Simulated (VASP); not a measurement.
Data:

```yaml
crystal:
  lattice:
    - [0.00000, 3.31608, 3.31608]
    - [3.31608, 0.00000, 3.31608]
    - [3.31608, 3.31608, 0.00000]
  atoms:
    - { symbol: Sr, position: [0.00000, 0.00000, 0.00000] }
    - { symbol: Te, position: [0.50000, 0.50000, 0.50000] }
```

Computed with vdW-DF-cx, VASP's PBE PAW potentials (set 64) (plane waves; VASP). Settings: 520 eV cut-off, 7×7×7 Γ-centred mesh, Gaussian smearing of 0.050 eV, potentials Sr_sv Te.

Task: Give the energy at these volumes per atom, relative to the lowest: 34.28, 35.37, 36.47, 37.56, 38.65 Å³.

Result: 16.1, 3.8, 0.0, 3.5, 13.1 meV/atom. A third-order Birch-Murnaghan fit gives B0 = 35.4 GPa and B0′ = 4.3.

Measured: bulk modulus 39.5 GPa (computed value off by -10.4 %), a 6.659 Å (computed value off by -0.4 %), as given by S. C. Rakesh Roshan et al., ACS Applied Energy Materials (2021), arXiv:2110.13857. The calculation is for a static lattice, while the measured bulk modulus, a hold thermal and zero-point effects, which are part of the difference.

The compound is SrTe in the rock salt structure. It was relaxed first.
